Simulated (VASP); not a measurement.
# K2TeCl6 (Fm-3m) in VASP: a series of runs

K2TeCl6 is run at these levels: r2SCAN; tasks: single point.

Everything below comes from runs of VASP 6.6.1. Logs are shortened: lines on timing, memory, paths and dates and some standing lists are left out, and cuts for length are marked.

**1. The cell of the first run**

Symmetry: Fm-3m, No. 225, cubic system. The conventional cell has a = 10.182 Å, b = 10.182 Å, c = 10.182 Å, α = 90.00°, β = 90.00°, γ = 90.00°. Within 4.7 Å of K (site symmetry -43m) lie 12 Cl at 3.60 Å and 4 Te at 4.41 Å. Te (site symmetry m-3m) has 6 Cl at 2.54 Å within 3.4 Å. Within 3.4 Å of Cl (site symmetry 4mm) lie 1 Te at 2.54 Å.

**2. Single point, r2SCAN**

Contents of POSCAR:

```
K2TeCl6
1.0
    0.0000000000      5.0909017905      5.0909017905
    5.0909017905      0.0000000000      5.0909017905
    5.0909017905      5.0909017905      0.0000000000
K Te Cl
2 1 6
Direct
    0.2500000000      0.2500000000      0.2500000000
    0.7500000000      0.7500000000      0.7500000000
    0.0000000000      0.0000000000      0.0000000000
    0.2498193658      0.2498193658      0.7501806342
    0.7501806342      0.7501806342      0.2498193658
    0.2498193658      0.7501806342      0.2498193658
    0.2498193658      0.7501806342      0.7501806342
    0.7501806342      0.2498193658      0.7501806342
    0.7501806342      0.2498193658      0.2498193658
```

Contents of INCAR.step1:

```
SYSTEM = K2TeCl6
ALGO = Normal ; EDIFF = 1E-4
ENCUT = 520 ; GGA = PE
ISMEAR = -1 ; LASPH = .True.
LCHARG = .False. ; LREAL = .False.
LWAVE = .True. ; NBANDS = 43
NELM = 80 ; PREC = Accurate
SIGMA = 0.02
```

Contents of INCAR.step2:

```
SYSTEM = K2TeCl6
ALGO = Normal ; EDIFF = 1E-7
ENCUT = 520 ; ISIF = 2
ISMEAR = -1 ; ISTART = 1
LASPH = .True. ; LCHARG = .False.
LMIXTAU = .True. ; LREAL = .False.
LWAVE = .False. ; METAGGA = R2SCAN
NBANDS = 43 ; NELM = 80
PREC = Accurate ; SIGMA = 0.02
```

Contents of KPOINTS:

```
k-points
0
Gamma
  6 6 6
  0 0 0
```

Potentials or basis: VASP PAW PBE potentials, release 64 (K_sv, Te, Cl).

Run with:

```console
> cat potpaw_PBE.64/K_sv/POTCAR potpaw_PBE.64/Te/POTCAR potpaw_PBE.64/Cl/POTCAR > POTCAR
> cp INCAR.step1 INCAR
> mpirun -np 1 vasp_std > vasp.out
> cp INCAR.step2 INCAR
> mpirun -np 1 vasp_std > vasp.out
```

OUTCAR:

```text
SYSTEM = K2TeCl6
   EDIFF = 1E-7
   ENCUT = 520
   ISIF = 2
   ISMEAR = -1
   ISTART = 1
   LASPH = .True.
   LREAL = .False.
   METAGGA = R2SCAN
   NELM = 80
   PREC = Accurate

 ion  position               nearest neighbor table
   1  0.250  0.250  0.250-
   2  0.750  0.750  0.750-
   3  0.000  0.000  0.000-   4 2.54   5 2.54   6 2.54   7 2.54   8 2.54   9 2.54
   4  0.250  0.250  0.750-   3 2.54
   5  0.750  0.750  0.250-   3 2.54
   6  0.250  0.750  0.250-   3 2.54
   7  0.250  0.750  0.750-   3 2.54
   8  0.750  0.250  0.750-   3 2.54
   9  0.750  0.250  0.250-   3 2.54

  LATTYP: Found a face centered cubic cell.
 ALAT       =    10.1818035810

  Lattice vectors:

 A1 = (   0.0000000000,   5.0909017905,   5.0909017905)
 A2 = (   5.0909017905,   0.0000000000,   5.0909017905)
 A3 = (   5.0909017905,   5.0909017905,   0.0000000000)

Analysis of symmetry for initial positions (statically):
=====================================================================
 Subroutine PRICEL returns:
 Original cell was already a primitive cell.

 Routine SETGRP: Setting up the symmetry group for a
 face centered cubic supercell.

 Subroutine GETGRP returns: Found 48 space group operations
 (whereof 48 operations were pure point group operations)
 out of a pool of 48 trial point group operations.

The static configuration has the point symmetry O_h .

Analysis of symmetry for dynamics (positions and initial velocities):
=====================================================================
 Subroutine PRICEL returns:
 Original cell was already a primitive cell.

 Routine SETGRP: Setting up the symmetry group for a
 face centered cubic supercell.

 Subroutine GETGRP returns: Found 48 space group operations
 (whereof 48 operations were pure point group operations)
 out of a pool of 48 trial point group operations.

The dynamic configuration has the point symmetry O_h .

 Subroutine INISYM returns: Found 48 space group operations
 (whereof 48 operations are pure point group operations),
 and found     1 'primitive' translations

----------------------------------------------------------------------------------------

                                     Primitive cell

  volume of cell :     263.8847
[... 96 lines left out ...]
   EDIFFG = 0.1E-05   stopping-criterion for IOM
   NSW    =      0    number of steps for IOM
   IBRION =     -1    ionic relax: 0-MD 1-quasi-New 2-CG
   NFREE  =      0    steps in history (QN), initial steepest desc. (CG)
   ISIF   =      2    stress and relaxation
   ISYM   =      2    0-nonsym 1-usesym 2-fastsym
   POTIM  = 0.5000    time-step for ionic-motion
   TEBEG  =    0.0;   TEEND  =   0.0 temperature during run
   PSTRESS=    0.0 pullay stress
   NELECT =      66.0000    total number of electrons
   NUPDOWN=      -1.0000    fix difference up-down
   EMIN   =  10.00;   EMAX   =-10.00  energy-range for DOS
   EFERMI =   0.00;   METHOD = LEGACY
   ISMEAR =    -1;   SIGMA  =   0.02  broadening in eV -4-tet -1-fermi 0-gaus
   EFERMI_NEDOS =   21; number of points for ismear=-14 and -15
   IALGO  =     38    algorithm
   IMIX   =      4    mixing-type and parameters
     AMIX     =   0.40;   BMIX     =  1.00
     AMIX_MAG =   1.60;   BMIX_MAG =  1.00
  volume/ion in A,a.u.               =      29.32       197.86
  Fermi-wavevector in a.u.,A,eV,Ry     =   1.031458  1.949172 14.475306  1.063905
  Thomas-Fermi vector in A             =   2.165607
   LORBIT       =      0    0 simple, 1 ext, 2 COOP (PROOUT), +10 PAW based schemes
   METAGGA = R2SCAN    functional components
   LHFCALC =     F    Hartree Fock is set to
   AEXX    =    0.0000 exact exchange contribution
   IVDW    =     0    specifies the selected vdW correction
   LEPSILON=     F    determine dielectric tensor
   LRPA    =     F    only Hartree local field effects (RPA)
 non-spin polarized calculation
  energy-cutoff  :      520.00
  volume of cell :      263.88
 maximum number of plane-waves:      7150
 NGX is ok and might be reduce to    54
   NGX = 27   NGY = 27   NGZ = 27

 number of electron      65.9999992 magnetization

 Free energy of the ion-electron system (eV)
  ---------------------------------------------------
  ext. energy  EPLUGINS =         0.00000000
  ---------------------------------------------------
  free energy    TOTEN  =       -86.56707075 eV

  energy without entropy =      -86.56707075  energy(sigma->0) =      -86.56707075

 E-fermi :   0.8762     XC(G=0):  -8.3743

 val. band max:        0.4139377325   @ k =  -0.3333   0.5000   0.1667
 cond. band min:       3.1312898022   @ k =   0.5000   0.0000   0.0000
 fundamental gap:      2.7173520697
 Fermi energy:         0.8761821637

 k-point     1 :       0.0000    0.0000    0.0000
  band No.  band energies     occupation
      1     -29.7335      2.00000
      2     -29.7322      2.00000
      3     -15.5950      2.00000
      4     -14.3449      2.00000
      5     -14.3449      2.00000
      6     -14.3449      2.00000
[... 725 lines left out ...]
     42       8.6647      0.00000
     43       8.9056      0.00000

------------------------ aborting loop because EDIFF is reached ----------------------------------------

  FORCE on cell =-STRESS in cart. coord.  units (eV):
  Direction    XX          YY          ZZ          XY          YZ          ZX
  --------------------------------------------------------------------------------------
  -------------------------------------------------------------------------------------
  Total       -0.2875374     -0.2875374     -0.2875374      0.0000000      0.0000000      0.0000000
  in kB       -1.7457851     -1.7457851     -1.7457851      0.0000000      0.0000000      0.0000000
  external PRESSURE =      -1.7457851 kB  Pullay stress =       0.0000000 kB

 VOLUME and BASIS-vectors are now :
 -----------------------------------------------------------------------------
  energy-cutoff  :      520.00
  volume of cell :      263.88
      direct lattice vectors                 reciprocal lattice vectors
     0.000000000  5.090901791  5.090901791    -0.098214427  0.098214427  0.098214427
     5.090901791  0.000000000  5.090901791     0.098214427 -0.098214427  0.098214427
     5.090901791  5.090901791  0.000000000     0.098214427  0.098214427 -0.098214427

 POSITION                                       TOTAL-FORCE (eV/Angst)
 -----------------------------------------------------------------------------------
      2.54545      2.54545      2.54545        -0.000000      0.000000      0.000000
      7.63635      7.63635      7.63635        -0.000000     -0.000000     -0.000000
      0.00000      0.00000      0.00000        -0.000000     -0.000000      0.000000
      5.09090      5.09090      2.54361        -0.000000     -0.000000     -0.020908
      5.09090      5.09090      7.63819        -0.000000     -0.000000      0.020908
      5.09090      2.54361      5.09090        -0.000000     -0.020908      0.000000
      7.63819      5.09090      5.09090         0.020908     -0.000000      0.000000
      5.09090      7.63819      5.09090        -0.000000      0.020908      0.000000
      2.54361      5.09090      5.09090        -0.020908     -0.000000      0.000000
 -----------------------------------------------------------------------------------
    total drift:                               -0.000000     -0.000000      0.000000

  FREE ENERGIE OF THE ION-ELECTRON SYSTEM (eV)
  ---------------------------------------------------
  free  energy   TOTEN  =       -86.5670707505 eV

  energy  without entropy=      -86.5670707505  energy(sigma->0) =      -86.56707075
```

Run time: 40 min. Hardware: 1 thread of Intel Xeon 8259CL, shared host; peak memory 0.54 GiB.

What came out:

```
Free energy            : -86.5671 eV
Pressure               : -0.2 GPa
Largest force          : 0.021 eV/Å
Band gap on the k mesh : 2.72 eV (least direct gap 2.97 eV)
```

Forces on the atoms (eV/Å):
```
K    0.000  0.000  0.000
K    0.000  0.000  0.000
Te   0.000  0.000  0.000
Cl   0.000  0.000 -0.021
Cl   0.000  0.000  0.021
Cl   0.000 -0.021  0.000
Cl   0.021  0.000  0.000
Cl   0.000  0.021  0.000
Cl  -0.021  0.000  0.000
```

Levels at points of the mesh, in eV from the valence-band top:
```
           k point  band 29  band 30  band 31  band 32  band 33  band 34  band 35  band 36  band 37  band 38
(0.00, 0.00, 0.00)    -1.65    -1.14    -1.08    -1.08    -1.08     3.15     3.15     3.15     4.98     6.35
(0.50, 0.00, 0.00)    -1.51    -1.41    -1.41    -1.39    -0.25     2.72     3.81     3.81     6.51     6.64
(0.50, 0.50, 0.00)    -1.93    -1.73    -1.73    -1.10     0.00     3.49     3.49     3.74     6.92     7.11
```

Caveat: the PAW data sets were made with another functional, which shifts forces and pressure a little; spin-orbit coupling is left out, which moves the levels of the heavy elements. A k mesh can miss the band edges.

**3. Single point, r2SCAN**

Contents of POSCAR:

```
K2TeCl6
1.0
    0.0000000000      5.0909017900      5.0909017900
    5.0909017900      0.0000000000      5.0909017900
    5.0909017900      5.0909017900      0.0000000000
K Te Cl
2 1 6
Direct
    0.2500000000      0.2500000000      0.2500000000
    0.7500000000      0.7500000000      0.7500000000
    0.0000000000      0.0000000000      0.0000000000
    0.2498193700      0.2498193700      0.7501806300
    0.7501806300      0.7501806300      0.2498193700
    0.2498193700      0.7501806300      0.2498193700
    0.2498193700      0.7501806300      0.7501806300
    0.7501806300      0.2498193700      0.7501806300
    0.7501806300      0.2498193700      0.2498193700
```

Contents of INCAR.step1:

```
  PREC = Accurate
  ENCUT = 520
  ISMEAR = -1
  SIGMA = 0.02
  LREAL = False
  LASPH = True
  NELM = 100
  NBANDS = 43
  GGA = PE
  ALGO = Normal
  EDIFF = 1E-4
  LWAVE = True
  LCHARG = False
```

Contents of INCAR.step2:

```
  PREC = Accurate
  ENCUT = 520
  EDIFF = 1E-6
  ISMEAR = -1
  SIGMA = 0.02
  LREAL = False
  LASPH = True
  NELM = 100
  ALGO = Normal
  ISIF = 2
  LWAVE = False
  LCHARG = True
  METAGGA = R2SCAN
  LMIXTAU = True
  LELF = True
  LVHAR = True
  NBANDS = 43
  ISTART = 1
```

Contents of KPOINTS:

```
regular mesh
0
Gamma
  6 6 6
```

Potentials or basis: VASP PAW PBE potentials, release 64 (K_sv, Te, Cl).

Run with:

```console
> cat potpaw_PBE.64/K_sv/POTCAR potpaw_PBE.64/Te/POTCAR potpaw_PBE.64/Cl/POTCAR > POTCAR
> cp INCAR.step1 INCAR
> mpirun -np 1 vasp_std > vasp.out
> cp INCAR.step2 INCAR
> mpirun -np 1 vasp_std > vasp.out
```

Wall time 36 min (1 thread of Intel Xeon 8259CL, shared host); peak memory 0.52 GiB.

It converged, with:

```yaml
Free_energy: -86.5671 eV
Pressure: -0.2 GPa
Largest_force: 0.021 eV/Å
Band_gap_on_the_k_mesh: 2.72 eV (least direct gap 2.97 eV)
```

Forces in eV/Å, atoms in the order of the input:
```
K    0.000  0.000  0.000
K    0.000  0.000  0.000
Te   0.000  0.000  0.000
Cl   0.000  0.000 -0.021
Cl   0.000  0.000  0.021
Cl   0.000 -0.021  0.000
Cl   0.021  0.000  0.000
Cl   0.000  0.021  0.000
Cl  -0.021  0.000  0.000
```

Levels at points of the mesh, in eV from the valence-band top:
```
           k point  band 30  band 31  band 32  band 33  band 34  band 35  band 36  band 37
(0.00, 0.00, 0.00)    -1.14    -1.08    -1.08    -1.08     3.15     3.15     3.15     4.98
(0.50, 0.00, 0.00)    -1.41    -1.41    -1.39    -0.25     2.72     3.81     3.81     6.51
(0.50, 0.50, 0.00)    -1.73    -1.73    -1.10     0.00     3.49     3.49     3.74     6.92
```

Caveat: the PAW data sets were made with another functional, which shifts forces and pressure a little; spin-orbit coupling is left out, which moves the levels of the heavy elements.

**4. Single point, r2SCAN**

This run uses another cell than the first one, of 29.91 Å³/atom.

Contents of POSCAR:

```
K2TeCl6
1.0
    0.0000000000      5.1246173500      5.1246173500
    5.1246173500      0.0000000000      5.1246173500
    5.1246173500      5.1246173500      0.0000000000
K Te Cl
2 1 6
Direct
    0.2500000000      0.2500000000      0.2500000000
    0.7500000000      0.7500000000      0.7500000000
    0.0000000000      0.0000000000      0.0000000000
    0.2485547613      0.2485547613      0.7514452387
    0.7514452387      0.7514452387      0.2485547613
    0.2485547613      0.7514452387      0.2485547613
    0.2485547613      0.7514452387      0.7514452387
    0.7514452387      0.2485547613      0.7514452387
    0.7514452387      0.2485547613      0.2485547613
```

Contents of INCAR.step1:

```
PREC = Accurate
ENCUT = 520
ISMEAR = -1
SIGMA = 0.02
LREAL = F
LASPH = T
NELM = 80
NBANDS = 43
GGA = PE
ALGO = Normal
EDIFF = 1E-4
LWAVE = T
LCHARG = F
```

Contents of INCAR.step2:

```
PREC = Accurate
ENCUT = 520
EDIFF = 1E-6
ISMEAR = -1
SIGMA = 0.02
LREAL = F
LASPH = T
NELM = 80
ALGO = Normal
ISIF = 2
LWAVE = F
LCHARG = T
METAGGA = R2SCAN
LMIXTAU = T
LELF = T
LVHAR = T
NBANDS = 43
ISTART = 1
```

KPOINTS is that of step 3.

Potentials or basis: VASP PAW PBE potentials, release 64 (K_sv, Te, Cl).

Run with:

```console
> cat potpaw_PBE.64/K_sv/POTCAR potpaw_PBE.64/Te/POTCAR potpaw_PBE.64/Cl/POTCAR > POTCAR
> cp INCAR.step1 INCAR
> mpirun -np 1 vasp_std > vasp.out
> cp INCAR.step2 INCAR
> mpirun -np 1 vasp_std > vasp.out
```

OUTCAR:

```text
PREC = Accurate
   ENCUT = 520
   EDIFF = 1E-6
   ISMEAR = -1
   LREAL = F
   LASPH = T
   NELM = 80
   ISIF = 2
   METAGGA = R2SCAN
   ISTART = 1

 ion  position               nearest neighbor table
   1  0.250  0.250  0.250-
   2  0.750  0.750  0.750-
   3  0.000  0.000  0.000-   4 2.55   5 2.55   6 2.55   7 2.55   8 2.55   9 2.55
[... 943 lines left out ...]
  -------------------------------------------------------------------------------------
  Total       -0.7742119     -0.7742119     -0.7742119     -0.0000000      0.0000000     -0.0000000
  in kB       -4.6084628     -4.6084628     -4.6084628     -0.0000000      0.0000000     -0.0000000
  external PRESSURE =      -4.6084628 kB  Pullay stress =       0.0000000 kB

 VOLUME and BASIS-vectors are now :
 -----------------------------------------------------------------------------
  energy-cutoff  :      520.00
  volume of cell :      269.16
      direct lattice vectors                 reciprocal lattice vectors
     0.000000000  5.124617350  5.124617350    -0.097568260  0.097568260  0.097568260
     5.124617350  0.000000000  5.124617350     0.097568260 -0.097568260  0.097568260
     5.124617350  5.124617350  0.000000000     0.097568260  0.097568260 -0.097568260

 POSITION                                       TOTAL-FORCE (eV/Angst)
 -----------------------------------------------------------------------------------
      2.56231      2.56231      2.56231         0.000000     -0.000000      0.000000
      7.68693      7.68693      7.68693         0.000000     -0.000000     -0.000000
      0.00000      0.00000      0.00000         0.000000     -0.000000      0.000000
      5.12462      5.12462      2.54750         0.000000     -0.000000     -0.026960
      5.12462      5.12462      7.70174         0.000000     -0.000000      0.026960
      5.12462      2.54750      5.12462         0.000000     -0.026960      0.000000
      7.70174      5.12462      5.12462         0.026960     -0.000000      0.000000
      5.12462      7.70174      5.12462         0.000000      0.026960      0.000000
      2.54750      5.12462      5.12462        -0.026960     -0.000000      0.000000
 -----------------------------------------------------------------------------------
    total drift:                               -0.000000     -0.000000      0.000000

  FREE ENERGIE OF THE ION-ELECTRON SYSTEM (eV)
  ---------------------------------------------------
  free  energy   TOTEN  =       -86.5604961077 eV

  energy  without entropy=      -86.5604961077  energy(sigma->0) =      -86.56049611
```

OSZICAR.step1:

```text
N       E                     dE             d eps       ncg     rms          rms(c)
DAV:   1     0.499987975070E+03    0.49999E+03   -0.28783E+04  1376   0.132E+03
DAV:   2     0.167344402180E+02   -0.48325E+03   -0.47061E+03  1886   0.302E+02
DAV:   3    -0.285627759716E+02   -0.45297E+02   -0.45062E+02  1944   0.900E+01
DAV:   4    -0.295249673572E+02   -0.96219E+00   -0.95942E+00  1856   0.145E+01
DAV:   5    -0.295884057849E+02   -0.63438E-01   -0.63428E-01  2184   0.239E+00    0.227E+01
DAV:   6    -0.274910289904E+02    0.20974E+01   -0.34000E+00  1476   0.693E+00    0.131E+01
DAV:   7    -0.274685705712E+02    0.22458E-01   -0.12436E+00  1664   0.334E+00    0.173E+01
DAV:   8    -0.274744770218E+02   -0.59065E-02   -0.56818E-02  1826   0.840E-01    0.174E+01
DAV:   9    -0.274731287731E+02    0.13482E-02   -0.12279E-03  2000   0.142E-01    0.173E+01
DAV:  10    -0.288849995654E+02   -0.14119E+01   -0.42731E+00  1740   0.935E+00    0.697E+01
DAV:  11    -0.278623023581E+02    0.10227E+01   -0.10291E+00  1695   0.492E+00    0.366E+01
DAV:  12    -0.275186569306E+02    0.34365E+00   -0.50648E-01  1762   0.319E+00    0.147E+01
DAV:  13    -0.274995439444E+02    0.19113E-01   -0.44755E-02  1901   0.914E-01    0.116E+01
DAV:  14    -0.274758909424E+02    0.23653E-01   -0.24466E-02  1988   0.705E-01    0.567E+00
DAV:  15    -0.274728963012E+02    0.29946E-02   -0.42903E-03  1973   0.267E-01    0.466E+00
DAV:  16    -0.274681480197E+02    0.47483E-02   -0.70904E-03  1791   0.368E-01    0.194E+00
DAV:  17    -0.274674113088E+02    0.73671E-03   -0.29281E-03  1919   0.220E-01    0.523E-01
DAV:  18    -0.274674063762E+02    0.49325E-05   -0.18979E-04  1290   0.578E-02
   1 F= -.27467406E+02 E0= -.27467406E+02  d E =-.233289E-12
```

Run time: 31 min. Hardware: 1 thread of Intel Xeon 8259CL, shared host; peak memory 0.53 GiB.

What came out:

* Free energy: -86.5605 eV
* Pressure: -0.5 GPa
* Largest force: 0.027 eV/Å
* Band gap on the k mesh: 2.75 eV (least direct gap 2.99 eV)

Forces on the atoms (eV/Å):
```
K    0.000  0.000  0.000
K    0.000  0.000  0.000
Te   0.000  0.000  0.000
Cl   0.000  0.000 -0.027
Cl   0.000  0.000  0.027
Cl   0.000 -0.027  0.000
Cl   0.027  0.000  0.000
Cl   0.000  0.027  0.000
Cl  -0.027  0.000  0.000
```

Caveat: the PAW data sets were made with another functional, which shifts forces and pressure a little; spin-orbit coupling is left out, which moves the levels of the heavy elements. r2SCAN opens gaps a little over a GGA but as a rule still falls short of measured ones.
